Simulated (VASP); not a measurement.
# TaCr3: accuracy against cost in the speed settings and plane-wave cutoff, part 6 of 7

A convergence test on TaCr3: the speed settings and plane-wave cutoff. The atoms are off their equilibrium sites, so that forces can be compared too. The series runs use PBE, on a cell relaxed with PBE. The cell is invented: it takes the structure of a Materials Project entry for TaCo3 (space group 194 there), with some of its atoms replaced by other elements, volume scaled by an estimate. It may not be a known or stable phase.

VASP 6.6.1; PBE, spin-polarised from a ferromagnetic start; plane waves and PAW (Ta_pv, Cr_pv); invented cell.

Still holding for the runs below: The k-mesh is coarse for a metal.

So far. Step 15 (Speed settings: PREC = Normal): Against the first of the series the energy stays within 0.01 meV an atom and the pressure within 0.01 GPa, after 33 cycles in 56 s. Step 16 (Speed settings: LPLANE off): Against the first of the series the energy stays within 0.01 meV an atom and the pressure within 0.01 GPa, after 33 cycles in 78 s.

## 18. Plane-wave cutoff: ENCUT = 160

This step: PBE, spin-polarised from a ferromagnetic start; plane waves and PAW (Ta_pv, Cr_pv); invented cell (VASP 6.6.1).

The basis grows with ENCUT, and energy and stress both move with it.

INCAR

```
SYSTEM = TaCr3
PREC = Accurate
ENCUT = 160
EDIFF = 1E-06
NELM = 100
ISMEAR = -1
SIGMA = 0.05
LREAL = .FALSE.
ALGO = Normal
GGA = PE
NBANDS = 62
ISPIN = 2
MAGMOM = 0 0 3 3 3 3 3 3
LMAXMIX = 4
LORBIT = 11
LWAVE = .FALSE.
LCHARG = .FALSE.
KPAR = 8
ISIF = 2
```

POSCAR

```
TaCr3
1.0
    5.1897515305      0.0000000324      0.0000000000
   -2.5948762083      4.4944565750      0.0000000000
    0.0000000000      0.0000000000      4.6673552580
Ta Cr
2 6
Direct
    0.6576480000      0.3186990000      0.7425830000
    0.3286700000      0.6723300000      0.2467230000
    0.1591640000      0.3184660000      0.7370380000
    0.6631520000      0.8313000000      0.7499650000
    0.1666330000      0.8329500000      0.7411540000
    0.8427470000      0.6739500000      0.2500490000
    0.3136970000      0.1540430000      0.2518760000
    0.8341040000      0.1569090000      0.2563980000
```

KPOINTS

```
Automatic mesh
0
Gamma
5 5 5
0 0 0
```

The projector-augmented-wave data sets are Ta_pv and Cr_pv (PBE family, release 64).

The run is started by

```console
> mpirun -np 8 vasp_std
```

Log:

```text
[... set-up lines as in an earlier step ...]
 entering main loop
       N       E                     dE             d eps       ncg     rms          rms(c)
DAV:   1     0.556437120341E+03    0.55644E+03   -0.29847E+04 18792   0.763E+02
DAV:   2    -0.253997855943E+02   -0.58184E+03   -0.54865E+03 17074   0.296E+02
DAV:   3    -0.593094623527E+02   -0.33910E+02   -0.32330E+02 20574   0.616E+01
DAV:   4    -0.602511584490E+02   -0.94170E+00   -0.93433E+00 18570   0.813E+00
DAV:   5    -0.602699814396E+02   -0.18823E-01   -0.18808E-01 18460   0.115E+00    0.705E+01
DAV:   6    -0.481025051958E+02    0.12167E+02   -0.28434E+02 20412   0.653E+01    0.254E+01
DAV:   7    -0.410234768808E+02    0.70790E+01   -0.91489E+01 20248   0.395E+01    0.259E+01
DAV:   8    -0.397523474227E+02    0.12711E+01   -0.32929E+01 20796   0.243E+01    0.219E+01
DAV:   9    -0.367176395360E+02    0.30347E+01   -0.11217E+01 20164   0.145E+01    0.716E+00
DAV:  10    -0.366600373387E+02    0.57602E-01   -0.25572E+00 20544   0.827E+00    0.563E+00
DAV:  11    -0.365235096259E+02    0.13653E+00   -0.60526E-01 20558   0.437E+00    0.184E+00
DAV:  12    -0.365917324023E+02   -0.68223E-01   -0.19649E-01 20632   0.286E+00    0.335E+00
DAV:  13    -0.365441931925E+02    0.47539E-01   -0.17342E-01 20716   0.277E+00    0.109E+00
DAV:  14    -0.365548104912E+02   -0.10617E-01   -0.26018E-02 20984   0.776E-01    0.688E-01
DAV:  15    -0.365575761619E+02   -0.27657E-02   -0.17410E-02 20666   0.877E-01    0.767E-01
DAV:  16    -0.365589596784E+02   -0.13835E-02   -0.11417E-02 20804   0.598E-01    0.301E-01
DAV:  17    -0.365614000280E+02   -0.24403E-02   -0.45687E-03 20424   0.302E-01    0.309E-01
DAV:  18    -0.365619296589E+02   -0.52963E-03   -0.12853E-03 20648   0.224E-01    0.252E-01
DAV:  19    -0.365632263122E+02   -0.12967E-02   -0.29398E-03 20422   0.245E-01    0.205E-01
DAV:  20    -0.365644842503E+02   -0.12579E-02   -0.30974E-03 20058   0.255E-01    0.191E-01
DAV:  21    -0.365651399110E+02   -0.65566E-03   -0.59679E-04 20026   0.114E-01    0.194E-01
DAV:  22    -0.365623387086E+02    0.28012E-02   -0.12738E-02 19202   0.616E-01    0.218E-01
DAV:  23    -0.365620169979E+02    0.32171E-03   -0.39290E-03 19976   0.319E-01    0.169E-01
DAV:  24    -0.365620067954E+02    0.10202E-04   -0.67240E-03 19570   0.394E-01    0.110E-01
DAV:  25    -0.365622393536E+02   -0.23256E-03   -0.33738E-03 20368   0.267E-01    0.736E-02
DAV:  26    -0.365625180755E+02   -0.27872E-03   -0.42912E-04 20930   0.756E-02    0.411E-02
DAV:  27    -0.365625915287E+02   -0.73453E-04   -0.20535E-04 18152   0.770E-02    0.263E-02
DAV:  28    -0.365626161869E+02   -0.24658E-04   -0.10900E-04 19338   0.479E-02    0.235E-02
DAV:  29    -0.365626315972E+02   -0.15410E-04   -0.80568E-05 16576   0.469E-02    0.197E-02
DAV:  30    -0.365626420757E+02   -0.10479E-04   -0.19284E-05 16982   0.211E-02    0.193E-02
DAV:  31    -0.365626325815E+02    0.94941E-05   -0.23496E-05 16430   0.285E-02    0.198E-02
DAV:  32    -0.365626331590E+02   -0.57743E-06   -0.56252E-07  9750   0.315E-03
   1 F= -.36562633E+02 E0= -.36504411E+02  d E =-.116443E+00  mag=    -0.0005
```

The job ended after 21 s (8 MPI ranks of Intel Xeon 6975P-C (Granite Rapids), shared host; peak memory 2 GiB).

OUTCAR, selected parts (step 18):

```text
   ENCUT  =  160.0 eV  11.76 Ry    3.43 a.u.   5.35  5.35  4.81*2*pi/ulx,y,z

   NELECT =      94.0000    total number of electrons

 E-fermi :   8.2570

 spin component 1
 k-point     1 :       0.0000    0.0000    0.0000
  band No.  band energies     occupation
    ...
     42       7.9984      0.99436
     43       8.0583      0.98156
     44       8.0690      0.97727
     45       8.1866      0.80371
     46       8.2521      0.52444
     47       8.2935      0.32519
     48       8.3655      0.10262
     49       8.4199      0.03705
     50       8.4669      0.01481
     51       8.4781      0.01188
    ...

 k-point     2 :       0.2000    0.0000    0.0000
  band No.  band energies     occupation
    ...
     45       7.9548      0.99764
     46       8.0221      0.99097
     47       8.0558      0.98244
     48       8.1307      0.92593
     49       8.2442      0.56381
     50       8.2632      0.46919
     51       8.3704      0.09380
     52       8.3984      0.05587
     53       8.4905      0.00929
     54       9.1339      0.00000
    ...

  Total     -390.2693204   -391.0562464   -394.9489266     -0.1463424     -0.1838112     -0.4359152
  in kB    -5743.5496540  -5755.1307560  -5812.4188913     -2.1537040     -2.7051281     -6.4153154
  external PRESSURE =   -5770.3664338 kB  Pullay stress =       0.0000000 kB

 POSITION                                       TOTAL-FORCE (eV/Angst)
 -----------------------------------------------------------------------------------
      2.58605      1.43238      3.46590         0.123508      0.588825      0.317811
     -0.03890      3.02176      1.15154         0.593055     -0.220121     -0.213026
     -0.00036      1.43133      3.44002         0.062286     -1.267791     -0.312888
      1.28447      3.73624      3.50035         0.711660      0.255126     -0.135357
     -1.29662      3.74366      3.45923        -0.998916      0.163901     -0.127163
      2.62483      3.02904      1.16707        -0.296653      0.714845      0.088973
      1.22829      0.69234      1.17559        -1.225068     -0.032207      0.234936
      3.92163      0.70522      1.19670         1.030127     -0.202579      0.146712
 -----------------------------------------------------------------------------------
    total drift:                               -0.000947      0.003122     -0.004097

  FREE ENERGIE OF THE ION-ELECTRON SYSTEM (eV)
  ---------------------------------------------------
  free  energy   TOTEN  =       -36.5626331590 eV

  energy  without entropy=      -36.4461896691  energy(sigma->0) =      -36.50441141

 magnetization (x)
# of ion       s       p       d       tot
------------------------------------------
    1        0.000   0.000   0.000   0.000
    2       -0.000  -0.000   0.000  -0.000
    3        0.001   0.001   0.060   0.062
    4        0.001   0.000   0.041   0.042
    5       -0.002  -0.002  -0.104  -0.107
    6       -0.001  -0.001  -0.067  -0.070
    7       -0.000  -0.000  -0.014  -0.014
    8        0.001   0.001   0.085   0.088
--------------------------------------------------
tot          0.000  -0.000   0.002   0.002

[... 5 parts as in an earlier step ...]

[... 16 further parts left out ...]
```

The magnetic state follows from one typed start and may not be the lowest.

Numbers from this step:

- electronic steps: 32
- free energy (TOTEN): -36.56 eV
- energy at zero smearing: -36.50 eV
- Fermi energy: 8.257 eV
- pressure: -577.0 GPa

Spin moment in the PAW sphere by atom:

| atom | spin moment in the PAW sphere (μB) |
| --- | --- |
| Ta1 | 0.000 |
| Ta2 | 0.000 |
| Cr3 | 0.062 |
| Cr4 | 0.042 |
| Cr5 | -0.107 |
| Cr6 | -0.070 |
| Cr7 | -0.014 |
| Cr8 | 0.088 |

The series starts at -4.5631 eV an atom and -577.04 GPa, after 32 cycles in 21 s.

## 19. Plane-wave cutoff: ENCUT = 200

Edit INCAR of step 18 so:

```diff
@@ -2,3 +2,3 @@
 PREC = Accurate
-ENCUT = 160
+ENCUT = 200
 EDIFF = 1E-06
```

POSCAR is that of step 18.

KPOINTS is that of step 18.

The run is started by

```console
> mpirun -np 8 vasp_std
```

Log:

```text
[... set-up lines as in an earlier step ...]
 entering main loop
       N       E                     dE             d eps       ncg     rms          rms(c)
DAV:   1     0.699378974611E+03    0.69938E+03   -0.32967E+04 18072   0.944E+02
DAV:   2    -0.280581370763E+02   -0.72744E+03   -0.69176E+03 16334   0.360E+02
DAV:   3    -0.784636324441E+02   -0.50405E+02   -0.47725E+02 21140   0.858E+01
DAV:   4    -0.801886590803E+02   -0.17250E+01   -0.16998E+01 18872   0.129E+01
[...]
DAV:  37    -0.705757613457E+02   -0.32795E-05   -0.21070E-05 17200   0.259E-02    0.544E-03
DAV:  38    -0.705757628167E+02   -0.14710E-05   -0.64980E-06 16216   0.155E-02    0.309E-03
DAV:  39    -0.705757632580E+02   -0.44131E-06   -0.13258E-06  9416   0.653E-03
   1 F= -.70575763E+02 E0= -.70517370E+02  d E =-.116787E+00  mag=     0.0017
```

Run time: 29 s. Hardware: 8 MPI ranks; peak memory 2.2 GiB; 3.7 min of CPU time.

From OUTCAR (step 19):

```text
  Total      -98.3893636    -99.2937982    -97.4199218     -0.2926324     -0.1463458     -0.2711860
  in kB    -1447.9851875  -1461.2956502  -1433.7180221     -4.3066374     -2.1537550     -3.9910137
  external PRESSURE =   -1447.6662866 kB  Pullay stress =       0.0000000 kB

 POSITION                                       TOTAL-FORCE (eV/Angst)
 -----------------------------------------------------------------------------------
      2.58605      1.43238      3.46590         0.108124      0.639765      0.642667
     -0.03890      3.02176      1.15154         0.650525     -0.346560     -0.386571
     -0.00036      1.43133      3.44002        -0.004181     -0.474816      0.354548
      1.28447      3.73624      3.50035         0.541981     -0.133642      0.066238
     -1.29662      3.74366      3.45923        -0.671379     -0.182943      0.243992
      2.62483      3.02904      1.16707        -0.434218      0.206906     -0.191336
      1.22829      0.69234      1.17559        -0.677789      0.277249     -0.352688
      3.92163      0.70522      1.19670         0.486937      0.014041     -0.376850
 -----------------------------------------------------------------------------------
    total drift:                               -0.000869      0.002227     -0.008626

  FREE ENERGIE OF THE ION-ELECTRON SYSTEM (eV)
  ---------------------------------------------------
  free  energy   TOTEN  =       -70.5757632580 eV

  energy  without entropy=      -70.4589761883  energy(sigma->0) =      -70.51736972

 magnetization (x)
# of ion       s       p       d       tot
------------------------------------------
    1       -0.000   0.000  -0.000  -0.000
    2       -0.000  -0.000   0.000   0.000
    3        0.000   0.000   0.001   0.001
    4        0.000   0.000   0.003   0.003
    5       -0.000   0.000  -0.001  -0.001
    6       -0.000  -0.000  -0.002  -0.002
    7       -0.000  -0.000  -0.002  -0.002
    8        0.000  -0.000   0.001   0.001
--------------------------------------------------
tot          0.000   0.000   0.001   0.001

[... 1 part as in an earlier step ...]

[... 2 further parts left out ...]
[key lines of the parts left out:]
E-fermi :   8.5629
```

Against the run before the energy moves by -4251.62 meV an atom and the pressure by +432.27 GPa, after 39 cycles in 29 s.

## 20. Plane-wave cutoff: ENCUT = 240

Edit INCAR of step 19 so:

```diff
@@ -2,3 +2,3 @@
 PREC = Accurate
-ENCUT = 200
+ENCUT = 240
 EDIFF = 1E-06
```

POSCAR is that of step 19.

KPOINTS is that of step 19.

The run is started by

```console
> mpirun -np 8 vasp_std
```

Log:

```text
[... set-up lines as in an earlier step ...]
 entering main loop
       N       E                     dE             d eps       ncg     rms          rms(c)
DAV:   1     0.826462391458E+03    0.82646E+03   -0.35563E+04 17368   0.109E+03
DAV:   2    -0.194178006035E+02   -0.84588E+03   -0.81057E+03 15978   0.408E+02
DAV:   3    -0.806066184435E+02   -0.61189E+02   -0.57573E+02 20726   0.105E+02
DAV:   4    -0.830007621151E+02   -0.23941E+01   -0.23428E+01 18982   0.174E+01
[...]
DAV:  34    -0.762594753948E+02    0.35369E-05   -0.12068E-05 17944   0.281E-02    0.990E-03
DAV:  35    -0.762594720716E+02    0.33231E-05   -0.21882E-05 17952   0.357E-02    0.111E-02
DAV:  36    -0.762594720780E+02   -0.63719E-08   -0.10456E-06  9706   0.576E-03
   1 F= -.76259472E+02 E0= -.76203120E+02  d E =-.112705E+00  mag=     0.0009
```

Run time: 44 s. Hardware: 8 MPI ranks; peak memory 2.6 GiB.

From OUTCAR (step 20):

```text
  Total      -18.2191562    -19.2955307    -19.1733059     -0.3246250     -0.1385421     -0.3003040
  in kB     -268.1292709   -283.9701529   -282.1713849     -4.7774693     -2.0389088     -4.4195395
  external PRESSURE =    -278.0902696 kB  Pullay stress =       0.0000000 kB

 POSITION                                       TOTAL-FORCE (eV/Angst)
 -----------------------------------------------------------------------------------
      2.58605      1.43238      3.46590         0.119981      0.755485      0.695006
     -0.03890      3.02176      1.15154         0.749615     -0.428097     -0.420183
     -0.00036      1.43133      3.44002        -0.024281     -0.331969      0.537493
      1.28447      3.73624      3.50035         0.623298     -0.246540      0.117175
     -1.29662      3.74366      3.45923        -0.740832     -0.323302      0.370196
      2.62483      3.02904      1.16707        -0.595511     -0.101095     -0.262068
      1.22829      0.69234      1.17559        -0.403182      0.548251     -0.504478
      3.92163      0.70522      1.19670         0.270912      0.127267     -0.533141
 -----------------------------------------------------------------------------------
    total drift:                               -0.001162      0.001314     -0.006203

  FREE ENERGIE OF THE ION-ELECTRON SYSTEM (eV)
  ---------------------------------------------------
  free  energy   TOTEN  =       -76.2594720780 eV

  energy  without entropy=      -76.1467670487  energy(sigma->0) =      -76.20311956

 magnetization (x)
# of ion       s       p       d       tot
------------------------------------------
    1       -0.000   0.000  -0.000  -0.000
    2       -0.000  -0.000   0.000   0.000
    3       -0.000  -0.000  -0.005  -0.005
    4        0.000   0.000   0.011   0.012
    5       -0.000  -0.000  -0.002  -0.003
    6       -0.000  -0.000  -0.011  -0.011
    7        0.000   0.000   0.004   0.005
    8        0.000   0.000   0.003   0.003
--------------------------------------------------
tot          0.000   0.000   0.001   0.001

[... 1 part as in an earlier step ...]

[... 2 further parts left out ...]
[key lines of the parts left out:]
E-fermi :   8.6595
```

Against the run before the energy moves by -710.72 meV an atom and the pressure by +116.96 GPa, after 36 cycles in 44 s.

## 21. Plane-wave cutoff: ENCUT = 270

Edit INCAR of step 20 so:

```diff
@@ -2,3 +2,3 @@
 PREC = Accurate
-ENCUT = 240
+ENCUT = 270
 EDIFF = 1E-06
```

POSCAR is that of step 20.

KPOINTS is that of step 20.

The run is started by

```console
> mpirun -np 8 vasp_std
```

Log:

```text
[... set-up lines as in an earlier step ...]
 entering main loop
       N       E                     dE             d eps       ncg     rms          rms(c)
DAV:   1     0.910988412002E+03    0.91099E+03   -0.37512E+04 16760   0.119E+03
DAV:   2    -0.132098551094E+02   -0.92420E+03   -0.88813E+03 15870   0.438E+02
DAV:   3    -0.804575210854E+02   -0.67248E+02   -0.63162E+02 20638   0.117E+02
DAV:   4    -0.831704700799E+02   -0.27129E+01   -0.26386E+01 19040   0.199E+01
[...]
DAV:  31    -0.768970781075E+02   -0.38660E-05   -0.28130E-05 22042   0.316E-02    0.746E-03
DAV:  32    -0.768970793370E+02   -0.12295E-05   -0.74956E-06 19662   0.223E-02    0.664E-03
DAV:  33    -0.768970803315E+02   -0.99448E-06   -0.14993E-06 10798   0.892E-03
   1 F= -.76897080E+02 E0= -.76841211E+02  d E =-.111739E+00  mag=     0.0020
```

It took 48 s on 8 MPI ranks; peak memory 2.9 GiB.

OUTCAR, selected parts (step 21):

```text
  Total       -2.3903777     -3.4827167     -3.9587229     -0.3273903     -0.1325525     -0.2974241
  in kB      -35.1789188    -51.2547498    -58.2600795     -4.8181661     -1.9507604     -4.3771568
  external PRESSURE =     -48.2312494 kB  Pullay stress =       0.0000000 kB

 POSITION                                       TOTAL-FORCE (eV/Angst)
 -----------------------------------------------------------------------------------
      2.58605      1.43238      3.46590         0.121339      0.772015      0.695992
     -0.03890      3.02176      1.15154         0.762944     -0.437822     -0.423370
     -0.00036      1.43133      3.44002        -0.025650     -0.332837      0.525011
      1.28447      3.73624      3.50035         0.636473     -0.249966      0.109202
     -1.29662      3.74366      3.45923        -0.756724     -0.331488      0.360738
      2.62483      3.02904      1.16707        -0.609334     -0.116448     -0.257350
      1.22829      0.69234      1.17559        -0.394056      0.565606     -0.489797
      3.92163      0.70522      1.19670         0.265009      0.130940     -0.520426
 -----------------------------------------------------------------------------------
    total drift:                               -0.000809      0.001784      0.000488

  FREE ENERGIE OF THE ION-ELECTRON SYSTEM (eV)
  ---------------------------------------------------
  free  energy   TOTEN  =       -76.8970803315 eV

  energy  without entropy=      -76.7853410918  energy(sigma->0) =      -76.84121071

 magnetization (x)
# of ion       s       p       d       tot
------------------------------------------
    1       -0.000   0.000  -0.000  -0.000
    2       -0.000  -0.000   0.000   0.000
    3       -0.000  -0.000  -0.007  -0.007
    4        0.000   0.000   0.013   0.014
    5       -0.000  -0.000  -0.004  -0.004
    6       -0.000  -0.000  -0.011  -0.011
    7        0.000   0.000   0.009   0.009
    8        0.000   0.000   0.001   0.001
--------------------------------------------------
tot          0.000   0.000   0.002   0.002

[... 1 part as in an earlier step ...]

[... 2 further parts left out ...]
[key lines of the parts left out:]
E-fermi :   8.6826
```

Against the run before the energy moves by -79.76 meV an atom and the pressure by +22.99 GPa, after 33 cycles in 48 s.

(Continued in part 7 of 7.)

[Lines on the potential files, build, host, timing and source positions are cut from VASP's logs without a mark.]

[Logs are printed without paths, hosts, clocks, repeated set-up lines and the standing remarks that a program may print on its own settings, such as how far it seeks lower states.]

[Hosts, paths, dates, database ids (printed as entryN), source tags and the programs' standing remarks are cut or masked in the printed files.]

[A measured line is paired with the nearest computed mode of its activity, which favours agreement.]

[In band tables of VASP the shares of atoms and orbitals are scaled to a sum of 1 inside the atoms' spheres.]
